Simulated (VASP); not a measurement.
PbAu2, 6 atoms in the cell. Symmetry: Fd-3m, No. 227, cubic system. Conventional cell: a = 7.927 Å, b = 7.927 Å, c = 7.927 Å, α = 90.00°, β = 90.00°, γ = 90.00°. Around Pb (site symmetry -43m) lie 12 Au at 3.29 Å and 4 Pb at 3.43 Å. Au (site symmetry -3m) has 6 Au at 2.80 Å as nearest neighbours. 

| Property | Result |
| --- | --- |
| Program | VASP 6.6.1 |
| Task | relaxation of cell and atoms |
| Functional | RPBE |
| Dispersion | D3(BJ) |
| Potentials or basis | VASP PAW PBE potentials, release 64 (Pb_d, Au) |
| Cutoff | 600 eV |
| k mesh | 6 × 6 × 6 |
| Occupations | fermi-dirac, width 0.05 eV |
| Spin | no spin polarisation |
| Further INCAR settings | ALGO = Fast; EDIFF = 1e-06; IBRION = 2; EDIFFG = -0.01; NSW = 40; ISIF = 3 |

Potentials or basis: VASP PAW PBE potentials, release 64 (Pb_d, Au).

The run is started by

```console
$ cat potpaw_PBE.64/Pb_d/POTCAR potpaw_PBE.64/Au/POTCAR > POTCAR
$ mpirun -np 1 vasp_std > vasp.out
```

Hardware: 1 thread of Intel(R) Xeon(R) 6975P-C (Granite Rapids), on a shared host.

Problem. How long does it take, and how much memory?

Solution. Wall time 6.6 min on 1 thread of Intel(R) Xeon(R) 6975P-C (Granite Rapids) (shared host), peak memory 0.4 GiB. Counts: scf iterations 62, k points 16, ion steps 5.
